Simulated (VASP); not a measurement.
# ScF3 (Pm-3m) in VASP: notebook

ScF3 is run at these levels: HSE06; tasks: single point.

All numbers are computed with VASP 6.6.1; they aren't measurements. Logs are shortened: lines on timing, memory, paths and dates and some standing lists are left out, and cuts for length are marked.

### Step 1. The cell of the first run

It takes space group Pm-3m (No. 221, cubic). The conventional cell has a = 4.012 Å, b = 4.012 Å, c = 4.012 Å, α = 90.00°, β = 90.00°, γ = 90.00°. Within 2.7 Å of Sc (site symmetry m-3m) lie 6 F at 2.01 Å. F (site symmetry 4/mmm) has 2 Sc at 2.01 Å within 2.7 Å.

### Step 2. Single point, HSE06

POSCAR reads:

```
ScF3
1.0
    4.0124500000      0.0000000000      0.0000000000
    0.0000000000      4.0124500000      0.0000000000
    0.0000000000      0.0000000000      4.0124500000
Sc F
1 3
Direct
    0.0000000000      0.0000000000      0.0000000000
    0.0000000000      0.0000000000      0.5000000000
    0.0000000000      0.5000000000      0.0000000000
    0.5000000000      0.0000000000      0.0000000000
```

INCAR.step1 reads:

```
PREC = Accurate ; ENCUT = 520
EDIFF = 1E-5 ; ISMEAR = -1
SIGMA = 0.05 ; LREAL = F
LASPH = T ; NELM = 100
ALGO = Normal ; ISIF = 2
LWAVE = T ; LCHARG = F
NBANDS = 24 ; GGA = PE
```

INCAR.step2 reads:

```
PREC = Accurate ; ENCUT = 520
EDIFF = 1E-7 ; ISMEAR = -1
SIGMA = 0.05 ; LREAL = F
LASPH = T ; NELM = 100
ALGO = Normal ; ISIF = 2
LWAVE = F ; LCHARG = F
GGA = PE ; LHFCALC = T
HFSCREEN = 0.2079 ; PRECFOCK = Normal
NBANDS = 24 ; ISTART = 1
```

KPOINTS reads:

```
regular mesh
0
Gamma
  4 4 4
```

Potentials or basis: VASP PAW PBE potentials, release 64 (Sc_sv, F).

The run is started by

```
$ cat potpaw_PBE.64/Sc_sv/POTCAR potpaw_PBE.64/F/POTCAR > POTCAR
$ cp INCAR.step1 INCAR
$ mpirun -np 1 vasp_std > vasp.out
$ cp INCAR.step2 INCAR
$ mpirun -np 1 vasp_std > vasp.out
```

OUTCAR:

```text
PREC = Accurate
   ENCUT = 520
   EDIFF = 1E-7
   ISMEAR = -1
   LREAL = F
   LASPH = T
   NELM = 100
   ISIF = 2
   GGA = PE
   LHFCALC = T
   HFSCREEN = 0.2079
   PRECFOCK = Normal
   ISTART = 1

 ion  position               nearest neighbor table
   1  0.000  0.000  0.000-   2 2.01   3 2.01   4 2.01   2 2.01   3 2.01   4 2.01
   2  0.000  0.000  0.500-   1 2.01   1 2.01
   3  0.000  0.500  0.000-   1 2.01   1 2.01
   4  0.500  0.000  0.000-   1 2.01   1 2.01

  LATTYP: Found a simple cubic cell.
 ALAT       =     4.0124500000

  Lattice vectors:

 A1 = (   4.0124500000,   0.0000000000,   0.0000000000)
 A2 = (   0.0000000000,   4.0124500000,   0.0000000000)
 A3 = (   0.0000000000,   0.0000000000,   4.0124500000)

Analysis of symmetry for initial positions (statically):
=====================================================================
 Subroutine PRICEL returns:
 Original cell was already a primitive cell.

 Routine SETGRP: Setting up the symmetry group for a
 simple cubic supercell.

 Subroutine GETGRP returns: Found 48 space group operations
 (whereof 48 operations were pure point group operations)
 out of a pool of 48 trial point group operations.

The static configuration has the point symmetry O_h .

Analysis of symmetry for dynamics (positions and initial velocities):
=====================================================================
 Subroutine PRICEL returns:
 Original cell was already a primitive cell.

 Routine SETGRP: Setting up the symmetry group for a
 simple cubic supercell.

 Subroutine GETGRP returns: Found 48 space group operations
 (whereof 48 operations were pure point group operations)
 out of a pool of 48 trial point group operations.

The dynamic configuration has the point symmetry O_h .

 Subroutine INISYM returns: Found 48 space group operations
 (whereof 48 operations are pure point group operations),
 and found     1 'primitive' translations

----------------------------------------------------------------------------------------

                                     Primitive cell

  volume of cell :      64.5995

  direct lattice vectors                    reciprocal lattice vectors
     4.012450000  0.000000000  0.000000000     0.249224289  0.000000000  0.000000000
     0.000000000  4.012450000  0.000000000     0.000000000  0.249224289  0.000000000
     0.000000000  0.000000000  4.012450000     0.000000000  0.000000000  0.249224289

  length of vectors
     4.012450000  4.012450000  4.012450000     0.249224289  0.249224289  0.249224289

  position of ions in fractional coordinates (direct lattice)
     0.000000000  0.000000000  0.000000000
     0.000000000  0.000000000  0.500000000
     0.000000000  0.500000000  0.000000000
     0.500000000  0.000000000  0.000000000

  ion indices of the primitive-cell ions
   primitive index   ion index
                 1           1
                 2           2
                 3           3
                 4           4

----------------------------------------------------------------------------------------

 KPOINTS: regular mesh

Automatic generation of k-mesh.
 Grid dimensions read from file:
 generate k-points for:    4    4    4

 Generating k-lattice:

  Cartesian coordinates                     Fractional coordinates (reciprocal lattice)
     0.062306072  0.000000000  0.000000000     0.250000000  0.000000000  0.000000000
     0.000000000  0.062306072  0.000000000     0.000000000  0.250000000  0.000000000
     0.000000000  0.000000000  0.062306072     0.000000000  0.000000000  0.250000000

  Length of vectors
     0.062306072  0.062306072  0.062306072

  Shift w.r.t. Gamma in fractional coordinates (k-lattice)
     0.000000000  0.000000000  0.000000000

 Subroutine IBZKPT returns following result:
 ===========================================

 Found     10 irreducible k-points:

 Following reciprocal coordinates:
            Coordinates               Weight
  0.000000  0.000000  0.000000      1.000000
  0.250000  0.000000  0.000000      6.000000
  0.500000  0.000000  0.000000      3.000000
  0.250000  0.250000  0.000000     12.000000
  0.500000  0.250000  0.000000     12.000000
  0.500000  0.500000  0.000000      3.000000
  0.250000  0.250000  0.250000      8.000000
  0.500000  0.250000  0.250000     12.000000
  0.500000  0.500000  0.250000      6.000000
  0.500000  0.500000  0.500000      1.000000
   k-points           NKPTS =     10   k-points in BZ     NKDIM =     64   number of bands    NBANDS=     24
   number of dos      NEDOS =    301   number of ions     NIONS =      4
   total plane-waves  NPLWV =  27000
   dimension x,y,z NGX =    30 NGY =   30 NGZ =   30
   dimension x,y,z NGXF=    60 NGYF=   60 NGZF=   60
   ions per type =               1   3
   NGX,Y,Z   is equivalent  to a cutoff of  12.43, 12.43, 12.43 a.u.
   NGXF,Y,Z  is equivalent  to a cutoff of  24.86, 24.86, 24.86 a.u.
 SYSTEM =  unknown system
   PREC   = accura    normal or accurate (medium, high low for compatibility)
   ISTART =      1    job   : 0-new  1-cont  2-samecut
   ICHARG =      0    charge: 1-file 2-atom 10-const
   ISPIN  =      1    spin polarized calculation?
   LNONCOLLINEAR =      F non collinear calculations
   LSORBIT =      F    spin-orbit coupling
   LASPH  =      T    aspherical Exc in radial PAW
   ENCUT  =  520.0 eV  38.22 Ry    6.18 a.u.   7.46  7.46  7.46*2*pi/ulx,y,z
   NELM   =    100;   NELMIN=  2; NELMDL=  0     # of ELM steps
   EDIFF  = 0.1E-06   stopping-criterion for ELM
   LREAL  =      F    real-space projection
   EDIFFG = 0.1E-05   stopping-criterion for IOM
   NSW    =      0    number of steps for IOM
   IBRION =     -1    ionic relax: 0-MD 1-quasi-New 2-CG
   NFREE  =      0    steps in history (QN), initial steepest desc. (CG)
   ISIF   =      2    stress and relaxation
   ISYM   =      3    0-nonsym 1-usesym 2-fastsym
   POTIM  = 0.5000    time-step for ionic-motion
   TEBEG  =    0.0;   TEEND  =   0.0 temperature during run
   PSTRESS=    0.0 pullay stress
   NELECT =      32.0000    total number of electrons
   NUPDOWN=      -1.0000    fix difference up-down
   EMIN   =  10.00;   EMAX   =-10.00  energy-range for DOS
   EFERMI =   0.00;   METHOD = LEGACY
   ISMEAR =    -1;   SIGMA  =   0.05  broadening in eV -4-tet -1-fermi 0-gaus
   EFERMI_NEDOS =   21; number of points for ismear=-14 and -15
   IALGO  =     38    algorithm
   IMIX   =      1    mixing-type and parameters
     AMIX     =   0.40;   BMIX     =  1.00
     AMIX_MAG =   1.60;   BMIX_MAG =  1.00
  volume/ion in A,a.u.               =      16.15       108.98
  Fermi-wavevector in a.u.,A,eV,Ry     =   1.295334  2.447827 22.829091  1.677891
  Thomas-Fermi vector in A             =   2.426861
   LORBIT       =      0    0 simple, 1 ext, 2 COOP (PROOUT), +10 PAW based schemes
   GGA     = PE    functional components
   LHFCALC =     T    Hartree Fock is set to
   PRECFOCK=normal    Normal, Fast or Accurate (Low or Medium for compatibility)
   ENCUT4O =  -1.0   cutoff for four orbital integrals eV
   NKREDX  =     1    reduce k-point grid by
   NKREDY  =     1    reduce k-point grid by
   NKREDZ  =     1    reduce k-point grid by
   AEXX    =    0.2500 exact exchange contribution
   HFSCREEN=    0.2079 screening length (either q_TF or 0.3 A-1)
   HFSCREENC=   0.2079 screening length for correlation (either q_TF or 0.3 A-1)
   ENCUTFOCK=  -1.0 apply spherical cutoff to Coloumb kernel
   IVDW    =     0    specifies the selected vdW correction
   LEPSILON=     F    determine dielectric tensor
   LRPA    =     F    only Hartree local field effects (RPA)
 non-spin polarized calculation
  energy-cutoff  :      520.00
  volume of cell :       64.60
 maximum number of plane-waves:      1763
 NGX is ok and might be reduce to    30
  NGX = 24; NGY = 24; NGZ = 24

 number of electron      31.9999963 magnetization

 Free energy of the ion-electron system (eV)
  ---------------------------------------------------
  ext. energy  EPLUGINS =         0.00000000
  ---------------------------------------------------
  free energy    TOTEN  =       -33.99254088 eV

  energy without entropy =      -33.99254088  energy(sigma->0) =      -33.99254088

 E-fermi :  -3.8309     XC(G=0):  -6.7660

 val. band max:       -5.1181882056   @ k =   0.5000   0.5000   0.5000
 cond. band min:       3.7403377555   @ k =   0.0000   0.0000   0.0000
 fundamental gap:      8.8585259611
 Fermi energy:        -3.8308842524

 k-point     1 :       0.0000    0.0000    0.0000
  band No.  band energies     occupation
      1     -53.9085      2.00000
      2     -31.0186      2.00000
      3     -31.0186      2.00000
      4     -31.0186      2.00000
      5     -26.7749      2.00000
      6     -26.4940      2.00000
[... 16 lines left out ...]
     23      13.2754      0.00000
     24      13.2754      0.00000

 k-point     2 :       0.2500    0.0000    0.0000
  band No.  band energies     occupation
      1     -53.9060      2.00000
      2     -31.3024      2.00000
      3     -31.0157      2.00000
      4     -31.0157      2.00000
      5     -26.6928      2.00000
      6     -26.4911      2.00000
[... 16 lines left out ...]
     23      10.8263      0.00000
     24      13.8652      0.00000

 k-point     3 :       0.5000    0.0000    0.0000
  band No.  band energies     occupation
      1     -53.9035      2.00000
      2     -31.5440      2.00000
      3     -31.0127      2.00000
      4     -31.0127      2.00000
      5     -26.6754      2.00000
      6     -26.4888      2.00000
[... 16 lines left out ...]
     23       8.9663      0.00000
     24      14.5918      0.00000
[... 136 lines left out ...]
 k-point     9 :       0.5000    0.5000    0.2500
  band No.  band energies     occupation
      1     -53.8960      2.00000
      2     -31.5336      2.00000
      3     -31.5336      2.00000
      4     -31.2893      2.00000
      5     -26.0576      2.00000
      6     -25.5678      2.00000
[... 16 lines left out ...]
     23      10.6420      0.00000
     24      10.6420      0.00000

 k-point    10 :       0.5000    0.5000    0.5000
  band No.  band energies     occupation
      1     -53.8935      2.00000
      2     -31.5301      2.00000
      3     -31.5301      2.00000
      4     -31.5301      2.00000
      5     -25.5653      2.00000
      6     -25.5653      2.00000
[... 16 lines left out ...]
     23      12.4492      0.00000
     24      12.4492      0.00000

------------------------ aborting loop because EDIFF is reached ----------------------------------------

  FORCE on cell =-STRESS in cart. coord.  units (eV):
  Direction    XX          YY          ZZ          XY          YZ          ZX
  --------------------------------------------------------------------------------------
  -------------------------------------------------------------------------------------
  Total        0.9900271      0.9900271      0.9900271     -0.0000000     -0.0000000      0.0000000
  in kB       24.5543686     24.5543686     24.5543686     -0.0000000     -0.0000000      0.0000000
  external PRESSURE =      24.5543686 kB  Pullay stress =       0.0000000 kB

 VOLUME and BASIS-vectors are now :
 -----------------------------------------------------------------------------
  energy-cutoff  :      520.00
  volume of cell :       64.60
      direct lattice vectors                 reciprocal lattice vectors
     4.012450000  0.000000000  0.000000000     0.249224289  0.000000000  0.000000000
     0.000000000  4.012450000  0.000000000     0.000000000  0.249224289  0.000000000
     0.000000000  0.000000000  4.012450000     0.000000000  0.000000000  0.249224289

 POSITION                                       TOTAL-FORCE (eV/Angst)
 -----------------------------------------------------------------------------------
      0.00000      0.00000      0.00000         0.000000      0.000000      0.000000
      0.00000      0.00000      2.00623         0.000000      0.000000      0.000000
      0.00000      2.00623      0.00000         0.000000      0.000000      0.000000
      2.00623      0.00000      0.00000         0.000000      0.000000      0.000000
 -----------------------------------------------------------------------------------
    total drift:                               -0.000002     -0.000001      0.000004

  FREE ENERGIE OF THE ION-ELECTRON SYSTEM (eV)
  ---------------------------------------------------
  free  energy   TOTEN  =       -33.9925408825 eV

  energy  without entropy=      -33.9925408825  energy(sigma->0) =      -33.99254088
```

It took 20 min on 1 thread of Intel Xeon Platinum 8259CL at 2.50GHz (Skylake/Cascade Lake), shared host; peak memory 0.28 GiB.

Results:

| Item | Value |
| --- | --- |
| Free energy | -33.9925 eV |
| Pressure | 2.5 GPa |
| Band gap on the k mesh | 8.86 eV (least direct gap 9.36 eV) |

Caveat: the PAW data sets were made with another functional, which shifts forces and pressure a little.

### Step 3. Single point, HSE06

This run uses another cell than the first one, of 16.41 Å³/atom.

POSCAR reads:

```
ScF3
1.0
    4.0341634558      0.0000000000      0.0000000000
    0.0000000000      4.0341634558      0.0000000000
    0.0000000000      0.0000000000      4.0341634558
Sc F
1 3
Direct
    0.0000000000      0.0000000000      0.0000000000
    0.0000000000      0.0000000000      0.5000000000
    0.0000000000      0.5000000000      0.0000000000
    0.5000000000      0.0000000000      0.0000000000
```

INCAR.step1 reads:

```
  PREC = Accurate
  ENCUT = 520
  EDIFF = 1E-5
  ISMEAR = -1
  SIGMA = 0.05
  LREAL = False
  LASPH = True
  NELM = 100
  ALGO = Normal
  ISIF = 2
  LWAVE = True
  LCHARG = False
  NBANDS = 24
  GGA = PE
```

INCAR.step2 reads:

```
  PREC = Accurate
  ENCUT = 520
  EDIFF = 1E-6
  ISMEAR = -1
  SIGMA = 0.05
  LREAL = False
  LASPH = True
  NELM = 100
  ALGO = Normal
  ISIF = 2
  LWAVE = False
  LCHARG = False
  GGA = PE
  LHFCALC = True
  HFSCREEN = 0.2079
  PRECFOCK = Normal
  NBANDS = 24
  ISTART = 1
```

KPOINTS reads:

```
Automatic mesh
0
Gamma
  4 4 4
```

Potentials or basis: VASP PAW PBE potentials, release 64 (Sc_sv, F).

The run is started by

```
$ cat potpaw_PBE.64/Sc_sv/POTCAR potpaw_PBE.64/F/POTCAR > POTCAR
$ cp INCAR.step1 INCAR
$ mpirun -np 1 vasp_std > vasp.out
$ cp INCAR.step2 INCAR
$ mpirun -np 1 vasp_std > vasp.out
```

It took 20 min on 1 thread of Intel Xeon Platinum 8259CL at 2.50GHz (Skylake/Cascade Lake), shared host; peak memory 0.28 GiB.

Results (log left out):

```yaml
Free_energy: -34.0048 eV
Pressure: 0.8 GPa
Band_gap_on_the_k_mesh: 8.77 eV (least direct gap 9.27 eV)
```

Levels at points of the mesh, in eV from the valence-band top:
```csv
k point,band 13,band 14,band 15,band 16,band 17,band 18,band 19,band 20
"(0.00, 0.00, 0.00)",-0.59,-0.50,-0.50,-0.50,8.77,8.77,8.77,9.89
"(0.50, 0.00, 0.00)",-1.12,-0.71,-0.53,-0.53,8.81,9.67,9.67,10.42
"(0.50, 0.50, 0.00)",-1.11,-0.95,-0.95,0.00,9.71,9.71,10.37,11.09
"(0.50, 0.50, 0.50)",-2.24,0.00,0.00,0.00,10.43,10.43,10.43,13.36
```

Caveat: the PAW data sets were made with another functional, which shifts forces and pressure a little. A k mesh can miss the band edges.
